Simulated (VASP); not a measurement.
Wanted: the native input for a VASP 6.6.1 run.

```
Task                   : single point
Functional             : PBE
Potentials or basis    : VASP PAW PBE potentials, release 64 (Sb, Nb_sv)
Cutoff                 : 520 eV
k mesh                 : 4 × 4 × 4
Occupations            : gaussian, width 0.1 eV
Spin                   : no spin polarisation
Dipole correction      : no
Further INCAR settings : ALGO = Normal; EDIFF = 1e-06; NBANDS = 30
```

The structure of Nb3Sb lies in POSCAR:

```
Nb3Sb
1.0
    0.0000000000      3.5271884829      3.5271884829
    3.5271884829      0.0000000000      3.5271884829
    3.5271884829      3.5271884829      0.0000000000
Sb Nb
1 3
Direct
    0.5000000000      0.5000000000      0.5000000000
    0.7500000000      0.7500000000      0.7500000000
    0.2500000000      0.2500000000      0.2500000000
    0.0000000000      0.0000000000      0.0000000000
```

The cell comes from a database or a generator and needn't be the stable form of this composition.

The cell isn't the ideal one: Pd replaced by Nb, lengths x 1.081, strained and moved within the space group.

One way to write it, as run:

INCAR

```
  ALGO = Normal
  EDIFF = 1E-6
  ENCUT = 520
  GGA = PE
  ISIF = 2
  ISMEAR = 0
  LASPH = T
  LCHARG = T
  LELF = T
  LREAL = F
  LVHAR = T
  LWAVE = F
  NBANDS = 30
  NELM = 100
  PREC = Accurate
  SIGMA = 0.1
```

KPOINTS

```
k-points
0
Gamma
  4 4 4
```

Potentials or basis: VASP PAW PBE potentials, release 64 (Sb, Nb_sv).

The run is started by

```sh
$ cat potpaw_PBE.64/Sb/POTCAR potpaw_PBE.64/Nb_sv/POTCAR > POTCAR
$ mpirun -np 1 vasp_std > vasp.out
```

Results of the run:

- Pressure: -18.6 GPa
- Band gap on the k mesh: none (metal or under the smearing width)

Caveat: the k mesh is coarse (spacing up to 0.39 Å⁻¹), so the values aren't converged; so large a pressure means that the cell lies far from this level's equilibrium, or that cutoff or potentials fall short.

Run time: 31 s on 1 thread of Intel(R) Xeon(R) 6975P-C (Granite Rapids), with other jobs on the host, peak memory 0.24 GiB.
